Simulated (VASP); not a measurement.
# LuSe (Fm-3m) in VASP: notebook

The runs below take LuSe through single point, with PBEsol.

Everything below comes from runs of VASP 6.6.1. Logs are shortened: lines on timing, memory, paths and dates and some standing lists are left out, and cuts for length are marked.

## Step 1: The cell of the first run

The structure is cubic, space group Fm-3m (No. 225). The conventional cell has a = 5.329 Å, b = 5.329 Å, c = 5.329 Å, α = 90.00°, β = 90.00°, γ = 90.00°. Lu (site symmetry m-3m) has 6 Se at 2.66 Å within 3.5 Å. Within 3.5 Å of Se (site symmetry m-3m) lie 6 Lu at 2.66 Å.

## Step 2: Single point, PBEsol

INCAR

```
SYSTEM = LuSe
  PREC = Accurate
  ENCUT = 520
  EDIFF = 1E-7
  ISMEAR = -1
  SIGMA = 0.08
  LREAL = .False.
  LASPH = .True.
  NELM = 100
  ALGO = Normal
  ISIF = 2
  LWAVE = .False.
  LCHARG = .True.
  GGA = PS
  LELF = .True.
  LVHAR = .True.
  NBANDS = 22
```

KPOINTS

```
Automatic mesh
0
Gamma
  14 14 14
  0 0 0
```

POSCAR

```
LuSe
1.0
    0.0000000000      2.6645158525      2.6645158525
    2.6645158525      0.0000000000      2.6645158525
    2.6645158525      2.6645158525      0.0000000000
Lu Se
1 1
Direct
    0.0000000000      0.0000000000      0.0000000000
    0.5000000000      0.5000000000      0.5000000000
```

Potentials or basis: VASP PAW PBE potentials, release 64 (Lu, Se).

Run with:

```bash
$ cat potpaw_PBE.64/Lu/POTCAR potpaw_PBE.64/Se/POTCAR > POTCAR
$ mpirun -np 1 vasp_std > vasp.out
```

OUTCAR:

```text
SYSTEM = LuSe
   PREC = Accurate
   ENCUT = 520
   EDIFF = 1E-7
   ISMEAR = -1
   LREAL = .False.
   LASPH = .True.
   NELM = 100
   ISIF = 2
   GGA = PS

 ion  position               nearest neighbor table
   1  0.000  0.000  0.000-   2 2.66   2 2.66   2 2.66   2 2.66   2 2.66   2 2.66
   2  0.500  0.500  0.500-   1 2.66   1 2.66   1 2.66   1 2.66   1 2.66   1 2.66

  LATTYP: Found a face centered cubic cell.
 ALAT       =     5.3290317050

  Lattice vectors:

 A1 = (   0.0000000000,   2.6645158525,   2.6645158525)
 A2 = (   2.6645158525,   0.0000000000,   2.6645158525)
 A3 = (   2.6645158525,   2.6645158525,   0.0000000000)

Analysis of symmetry for initial positions (statically):
=====================================================================
 Subroutine PRICEL returns:
 Original cell was already a primitive cell.

 Routine SETGRP: Setting up the symmetry group for a
 face centered cubic supercell.

 Subroutine GETGRP returns: Found 48 space group operations
 (whereof 48 operations were pure point group operations)
 out of a pool of 48 trial point group operations.

The static configuration has the point symmetry O_h .

Analysis of symmetry for dynamics (positions and initial velocities):
=====================================================================
 Subroutine PRICEL returns:
 Original cell was already a primitive cell.

 Routine SETGRP: Setting up the symmetry group for a
 face centered cubic supercell.

 Subroutine GETGRP returns: Found 48 space group operations
 (whereof 48 operations were pure point group operations)
 out of a pool of 48 trial point group operations.

The dynamic configuration has the point symmetry O_h .

 Subroutine INISYM returns: Found 48 space group operations
 (whereof 48 operations are pure point group operations),
 and found     1 'primitive' translations

----------------------------------------------------------------------------------------

                                     Primitive cell

  volume of cell :      37.8342

  direct lattice vectors                    reciprocal lattice vectors
     0.000000000  2.664515853  2.664515853    -0.187651351  0.187651351  0.187651351
     2.664515853  0.000000000  2.664515853     0.187651351 -0.187651351  0.187651351
     2.664515853  2.664515853  0.000000000     0.187651351  0.187651351 -0.187651351

  length of vectors
     3.768194456  3.768194456  3.768194456     0.325021674  0.325021674  0.325021674

  position of ions in fractional coordinates (direct lattice)
     0.000000000  0.000000000  0.000000000
     0.500000000  0.500000000  0.500000000

  ion indices of the primitive-cell ions
   primitive index   ion index
                 1           1
                 2           2

----------------------------------------------------------------------------------------

 KPOINTS: Automatic mesh

Automatic generation of k-mesh.
 Grid dimensions read from file:
 generate k-points for:   14   14   14

 Generating k-lattice:

  Cartesian coordinates                     Fractional coordinates (reciprocal lattice)
    -0.013403668  0.013403668  0.013403668     0.071428571  0.000000000  0.000000000
     0.013403668 -0.013403668  0.013403668     0.000000000  0.071428571  0.000000000
     0.013403668  0.013403668 -0.013403668     0.000000000  0.000000000  0.071428571

  Length of vectors
     0.023215834  0.023215834  0.023215834

  Shift w.r.t. Gamma in fractional coordinates (k-lattice)
     0.000000000  0.000000000  0.000000000

 Subroutine IBZKPT returns following result:
 ===========================================

 Found    104 irreducible k-points:

 Following reciprocal coordinates:
            Coordinates               Weight
  0.000000  0.000000  0.000000      1.000000
  0.071429  0.000000  0.000000      8.000000
  0.142857  0.000000  0.000000      8.000000
  0.214286  0.000000  0.000000      8.000000
  0.285714  0.000000  0.000000      8.000000
  0.357143  0.000000  0.000000      8.000000
[... 16 lines left out ...]
  0.214286  0.142857  0.000000     24.000000
  0.285714  0.142857  0.000000     24.000000
 [... further k-points ...]
   k-points           NKPTS =    104   k-points in BZ     NKDIM =    104   number of bands    NBANDS=     22
   number of dos      NEDOS =    301   number of ions     NIONS =      2
   total plane-waves  NPLWV =  21952
   dimension x,y,z NGX =    28 NGY =   28 NGZ =   28
   dimension x,y,z NGXF=    56 NGYF=   56 NGZF=   56
   ions per type =               1   1
   NGX,Y,Z   is equivalent  to a cutoff of  12.35, 12.35, 12.35 a.u.
   NGXF,Y,Z  is equivalent  to a cutoff of  24.71, 24.71, 24.71 a.u.
 SYSTEM =  LuSe
   PREC   = accura    normal or accurate (medium, high low for compatibility)
   ISTART =      0    job   : 0-new  1-cont  2-samecut
   ICHARG =      2    charge: 1-file 2-atom 10-const
   ISPIN  =      1    spin polarized calculation?
   LNONCOLLINEAR =      F non collinear calculations
   LSORBIT =      F    spin-orbit coupling
   LASPH  =      T    aspherical Exc in radial PAW
   ENCUT  =  520.0 eV  38.22 Ry    6.18 a.u.   7.01  7.01  7.01*2*pi/ulx,y,z
   NELM   =    100;   NELMIN=  2; NELMDL= -5     # of ELM steps
   EDIFF  = 0.1E-06   stopping-criterion for ELM
   LREAL  =      F    real-space projection
   EDIFFG = 0.1E-05   stopping-criterion for IOM
   NSW    =      0    number of steps for IOM
   IBRION =     -1    ionic relax: 0-MD 1-quasi-New 2-CG
   NFREE  =      0    steps in history (QN), initial steepest desc. (CG)
   ISIF   =      2    stress and relaxation
   ISYM   =      2    0-nonsym 1-usesym 2-fastsym
   POTIM  = 0.5000    time-step for ionic-motion
   TEBEG  =    0.0;   TEEND  =   0.0 temperature during run
   PSTRESS=    0.0 pullay stress
   NELECT =      31.0000    total number of electrons
   NUPDOWN=      -1.0000    fix difference up-down
   EMIN   =  10.00;   EMAX   =-10.00  energy-range for DOS
   EFERMI =   0.00;   METHOD = LEGACY
   ISMEAR =    -1;   SIGMA  =   0.08  broadening in eV -4-tet -1-fermi 0-gaus
   EFERMI_NEDOS =   21; number of points for ismear=-14 and -15
   IALGO  =     38    algorithm
   IMIX   =      4    mixing-type and parameters
     AMIX     =   0.40;   BMIX     =  1.00
     AMIX_MAG =   1.60;   BMIX_MAG =  1.00
  volume/ion in A,a.u.               =      18.92       127.66
  Fermi-wavevector in a.u.,A,eV,Ry     =   1.531912  2.894893 31.929522  2.346754
  Thomas-Fermi vector in A             =   2.639191
   LORBIT       =      0    0 simple, 1 ext, 2 COOP (PROOUT), +10 PAW based schemes
   GGA     = PS    functional components
   LHFCALC =     F    Hartree Fock is set to
   AEXX    =    0.0000 exact exchange contribution
   IVDW    =     0    specifies the selected vdW correction
   LEPSILON=     F    determine dielectric tensor
   LRPA    =     F    only Hartree local field effects (RPA)
 non-spin polarized calculation
  energy-cutoff  :      520.00
  volume of cell :       37.83
 maximum number of plane-waves:      1034
   NGX = 13   NGY = 13   NGZ = 13

 number of electron      31.0000013 magnetization

 Free energy of the ion-electron system (eV)
  ---------------------------------------------------
  ext. energy  EPLUGINS =         0.00000000
  ---------------------------------------------------
  free energy    TOTEN  =       -11.81308469 eV

  energy without entropy =      -11.79520423  energy(sigma->0) =      -11.80414446

 E-fermi :   6.6574     XC(G=0): -11.9548

 val. band max:        6.6371697152   @ k =  -0.1429   0.2143   0.0714
 cond. band min:       6.6690443847   @ k =   0.3571   0.1429   0.0714
 fundamental gap:      0.0318746695
 Fermi energy:         6.6574213016

 k-point     1 :       0.0000    0.0000    0.0000
  band No.  band energies     occupation
      1     -50.2780      2.00000
      2     -20.9778      2.00000
      3     -20.9778      2.00000
      4     -20.9778      2.00000
      5      -9.7580      2.00000
      6       0.6589      2.00000
[... 14 lines left out ...]
     21       8.1067      0.00000
     22      13.3932      0.00000

 k-point     2 :       0.0714    0.0000    0.0000
  band No.  band energies     occupation
      1     -50.2774      2.00000
      2     -20.9964      2.00000
      3     -20.9789      2.00000
      4     -20.9789      2.00000
      5      -9.6833      2.00000
      6       0.6380      2.00000
[... 14 lines left out ...]
     21       8.5448      0.00000
     22      13.6772      0.00000

 k-point     3 :       0.1429    0.0000    0.0000
  band No.  band energies     occupation
      1     -50.2759      2.00000
      2     -21.0478      2.00000
      3     -20.9821      2.00000
      4     -20.9821      2.00000
      5      -9.4685      2.00000
      6       0.5563      2.00000
[... 14 lines left out ...]
     21       9.6103      0.00000
     22      14.4526      0.00000

 k-point     4 :       0.2143    0.0000    0.0000
  band No.  band energies     occupation
      1     -50.2737      2.00000
      2     -21.1205      2.00000
      3     -20.9867      2.00000
      4     -20.9867      2.00000
      5      -9.1408      2.00000
      6       0.3135      2.00000
[... 14 lines left out ...]
     21      10.8284      0.00000
     22      15.2790      0.00000

 k-point     5 :       0.2857    0.0000    0.0000
  band No.  band energies     occupation
      1     -50.2713      2.00000
      2     -21.1991      2.00000
      3     -20.9919      2.00000
      4     -20.9919      2.00000
      5      -8.7460      2.00000
      6      -0.2641      2.00000
[... 417 lines left out ...]
 k-point    22 :       0.1429    0.1429    0.0000
  band No.  band energies     occupation
      1     -50.2752      2.00000
      2     -21.0408      2.00000
      3     -20.9977      2.00000
      4     -20.9977      2.00000
      5      -9.4005      2.00000
      6       0.5098      2.00000
[... 14 lines left out ...]
     21      11.1157      0.00000
     22      14.7680      0.00000

 k-point    23 :       0.2143    0.1429    0.0000
  band No.  band energies     occupation
      1     -50.2736      2.00000
      2     -21.0862      2.00000
      3     -21.0068      2.00000
      4     -21.0025      2.00000
      5      -9.1916      2.00000
      6       0.3425      2.00000
[... 14 lines left out ...]
     21      12.3171      0.00000
     22      15.5290      0.00000

 k-point    24 :       0.2857    0.1429    0.0000
  band No.  band energies     occupation
      1     -50.2715      2.00000
      2     -21.1498      2.00000
      3     -21.0144      2.00000
      4     -21.0071      2.00000
      5      -8.9013      2.00000
      6       0.0015      2.00000
[... 14 lines left out ...]
     21      13.1258      0.00000
     22      15.4801      0.00000

 [... further k-points ...]

------------------------ aborting loop because EDIFF is reached ----------------------------------------

  FORCE on cell =-STRESS in cart. coord.  units (eV):
  Direction    XX          YY          ZZ          XY          YZ          ZX
  --------------------------------------------------------------------------------------
  -------------------------------------------------------------------------------------
  Total        3.7109747      3.7109747      3.7109747     -0.0000000     -0.0000000     -0.0000000
  in kB      157.1497345    157.1497345    157.1497345     -0.0000000     -0.0000000     -0.0000000
  external PRESSURE =     157.1497345 kB  Pullay stress =       0.0000000 kB

 VOLUME and BASIS-vectors are now :
 -----------------------------------------------------------------------------
  energy-cutoff  :      520.00
  volume of cell :       37.83
      direct lattice vectors                 reciprocal lattice vectors
     0.000000000  2.664515853  2.664515853    -0.187651351  0.187651351  0.187651351
     2.664515853  0.000000000  2.664515853     0.187651351 -0.187651351  0.187651351
     2.664515853  2.664515853  0.000000000     0.187651351  0.187651351 -0.187651351

 POSITION                                       TOTAL-FORCE (eV/Angst)
 -----------------------------------------------------------------------------------
      0.00000      0.00000      0.00000         0.000000     -0.000000     -0.000000
      2.66452      2.66452      2.66452         0.000000      0.000000      0.000000
 -----------------------------------------------------------------------------------
    total drift:                               -0.000000     -0.000000      0.000000

  FREE ENERGIE OF THE ION-ELECTRON SYSTEM (eV)
  ---------------------------------------------------
  free  energy   TOTEN  =       -11.8130846909 eV

  energy  without entropy=      -11.7952042344  energy(sigma->0) =      -11.80414446
```

Run time: 2.1 min. Hardware: 1 thread of Intel Xeon 8259CL, shared host; peak memory 0.24 GiB.

Results:

```yaml
Free_energy: -11.8131 eV
Pressure: 15.7 GPa
Band_gap_on_the_k_mesh: zero (an odd number of electrons rules out a gap without spin polarisation)
```

Caveat: the cell stands under pressure; the PAW data sets were made with another functional, which shifts forces and pressure a little; spin-orbit coupling is left out, which moves the levels of the heavy elements.

## Step 3: Single point, PBEsol

This run uses another cell than the first one, of 19.58 Å³/atom.

INCAR

```
SYSTEM = LuSe
PREC = Accurate ; ENCUT = 520
EDIFF = 1E-6 ; ISMEAR = -1
SIGMA = 0.08 ; LREAL = .False.
LASPH = .True. ; NELM = 60
ALGO = Normal ; ISIF = 2
LWAVE = .False. ; LCHARG = .True.
GGA = PS ; LELF = .True.
LVHAR = .True. ; NBANDS = 22
```

KPOINTS is that of step 2.

POSCAR

```
LuSe
1.0
    0.0000000000      2.6954270071      2.6954270071
    2.6954270071      0.0000000000      2.6954270071
    2.6954270071      2.6954270071      0.0000000000
Lu Se
1 1
Direct
    0.0000000000      0.0000000000      0.0000000000
    0.5000000000      0.5000000000      0.5000000000
```

Potentials or basis: VASP PAW PBE potentials, release 64 (Lu, Se).

Run with:

```bash
$ cat potpaw_PBE.64/Lu/POTCAR potpaw_PBE.64/Se/POTCAR > POTCAR
$ mpirun -np 1 vasp_std > vasp.out
```

OUTCAR:

```text
SYSTEM = LuSe
   PREC = Accurate
   ENCUT = 520
   EDIFF = 1E-6
   ISMEAR = -1
   LREAL = .False.
   LASPH = .True.
   NELM = 60
   ISIF = 2
   GGA = PS

 ion  position               nearest neighbor table
   1  0.000  0.000  0.000-   2 2.70   2 2.70   2 2.70   2 2.70   2 2.70   2 2.70
   2  0.500  0.500  0.500-   1 2.70   1 2.70   1 2.70   1 2.70   1 2.70   1 2.70

  LATTYP: Found a face centered cubic cell.
 ALAT       =     5.3908540142

  Lattice vectors:

 A1 = (   0.0000000000,   2.6954270071,   2.6954270071)
 A2 = (   2.6954270071,   0.0000000000,   2.6954270071)
 A3 = (   2.6954270071,   2.6954270071,   0.0000000000)

Analysis of symmetry for initial positions (statically):
=====================================================================
 Subroutine PRICEL returns:
 Original cell was already a primitive cell.

 Routine SETGRP: Setting up the symmetry group for a
 face centered cubic supercell.

 Subroutine GETGRP returns: Found 48 space group operations
 (whereof 48 operations were pure point group operations)
 out of a pool of 48 trial point group operations.

[... 156 lines left out ...]
  ---------------------------------------------------
  free energy    TOTEN  =       -11.92251428 eV

  energy without entropy =      -11.90412453  energy(sigma->0) =      -11.91331941

 E-fermi :   6.4153     XC(G=0): -11.7714

 val. band max:        6.4034122504   @ k =  -0.1429   0.2143   0.0714
 cond. band min:       6.4256890298   @ k =   0.3571   0.1429   0.0714
 fundamental gap:      0.0222767794
 Fermi energy:         6.4152827903

 k-point     1 :       0.0000    0.0000    0.0000
  band No.  band energies     occupation
      1     -50.6149      2.00000
      2     -21.3064      2.00000
      3     -21.3064      2.00000
      4     -21.3064      2.00000
      5      -9.8532      2.00000
      6       0.3707      2.00000
[... 589 lines left out ...]
     21      12.5864      0.00000
     22      14.8920      0.00000

 [... further k-points ...]

------------------------ aborting loop because EDIFF is reached ----------------------------------------

  FORCE on cell =-STRESS in cart. coord.  units (eV):
  Direction    XX          YY          ZZ          XY          YZ          ZX
  --------------------------------------------------------------------------------------
  -------------------------------------------------------------------------------------
  Total        2.5870026      2.5870026      2.5870026      0.0000000      0.0000000      0.0000000
  in kB      105.8265692    105.8265692    105.8265692      0.0000000      0.0000000      0.0000000
  external PRESSURE =     105.8265692 kB  Pullay stress =       0.0000000 kB

 VOLUME and BASIS-vectors are now :
 -----------------------------------------------------------------------------
  energy-cutoff  :      520.00
  volume of cell :       39.17
      direct lattice vectors                 reciprocal lattice vectors
     0.000000000  2.695427007  2.695427007    -0.185499366  0.185499366  0.185499366
     2.695427007  0.000000000  2.695427007     0.185499366 -0.185499366  0.185499366
     2.695427007  2.695427007  0.000000000     0.185499366  0.185499366 -0.185499366

 POSITION                                       TOTAL-FORCE (eV/Angst)
 -----------------------------------------------------------------------------------
      0.00000      0.00000      0.00000         0.000000      0.000000     -0.000000
      2.69543      2.69543      2.69543        -0.000000     -0.000000      0.000000
 -----------------------------------------------------------------------------------
    total drift:                               -0.000000     -0.000000      0.000000

  FREE ENERGIE OF THE ION-ELECTRON SYSTEM (eV)
  ---------------------------------------------------
  free  energy   TOTEN  =       -11.9225142801 eV

  energy  without entropy=      -11.9041245316  energy(sigma->0) =      -11.91331941
```

Run time: 1.8 min. Hardware: 1 thread of Intel Xeon 8259CL, shared host; peak memory 0.24 GiB.

Results:

```yaml
Free_energy: -11.9225 eV
Pressure: 10.6 GPa
Band_gap_on_the_k_mesh: zero (an odd number of electrons rules out a gap without spin polarisation)
```

Caveat: the cell stands under pressure; the PAW data sets were made with another functional, which shifts forces and pressure a little; spin-orbit coupling is left out, which moves the levels of the heavy elements.

## Step 4: Single point, PBEsol

This run uses another cell than the first one, of 20.05 Å³/atom.

INCAR

```
ALGO = Normal
EDIFF = 1E-7
ENCUT = 520
GGA = PS
ISIF = 2
ISMEAR = -1
LASPH = T
LCHARG = F
LREAL = F
LWAVE = F
NBANDS = 22
NELM = 80
PREC = Accurate
SIGMA = 0.08
```

KPOINTS

```
k-points
0
Gamma
  14 14 14
```

POSCAR

```
LuSe
1.0
    0.0000000000      2.7164765471      2.7164765471
    2.7164765471      0.0000000000      2.7164765471
    2.7164765471      2.7164765471      0.0000000000
Lu Se
1 1
Direct
    0.0000000000      0.0000000000      0.0000000000
    0.5000000000      0.5000000000      0.5000000000
```

Run with:

```bash
$ cat potpaw_PBE.64/Lu/POTCAR potpaw_PBE.64/Se/POTCAR > POTCAR
$ mpirun -np 1 vasp_std > vasp.out
```

It took 2.8 min on 1 thread of Intel Xeon 8259CL, shared host; peak memory 0.25 GiB.

Results (log left out):

```yaml
Free_energy: -11.9753 eV
Pressure: 7.6 GPa
Band_gap_on_the_k_mesh: zero (an odd number of electrons rules out a gap without spin polarisation)
```

Levels at points of the mesh, in eV from the Fermi level:
| k point | band 13 | band 14 | band 15 | band 16 | band 17 | band 18 | band 19 | band 20 |
| --- | --- | --- | --- | --- | --- | --- | --- | --- |
| (0.00, 0.00, 0.00) | -2.76 | -2.76 | -2.76 | -0.31 | -0.31 | -0.31 | 0.71 | 0.71 |
| (0.50, 0.00, 0.00) | -5.84 | -5.35 | -5.35 | 1.80 | 2.88 | 2.95 | 2.95 | 5.91 |
| (0.50, 0.50, 0.00) | -5.85 | -3.95 | -3.95 | -2.67 | 1.55 | 2.12 | 4.13 | 4.13 |

Caveat: the cell stands under pressure; the PAW data sets were made with another functional, which shifts forces and pressure a little; spin-orbit coupling is left out, which moves the levels of the heavy elements.

(Part 1 of 2 ends here.)

The gap in the log of VASP goes by the Fermi energy; the results here count the filled bands.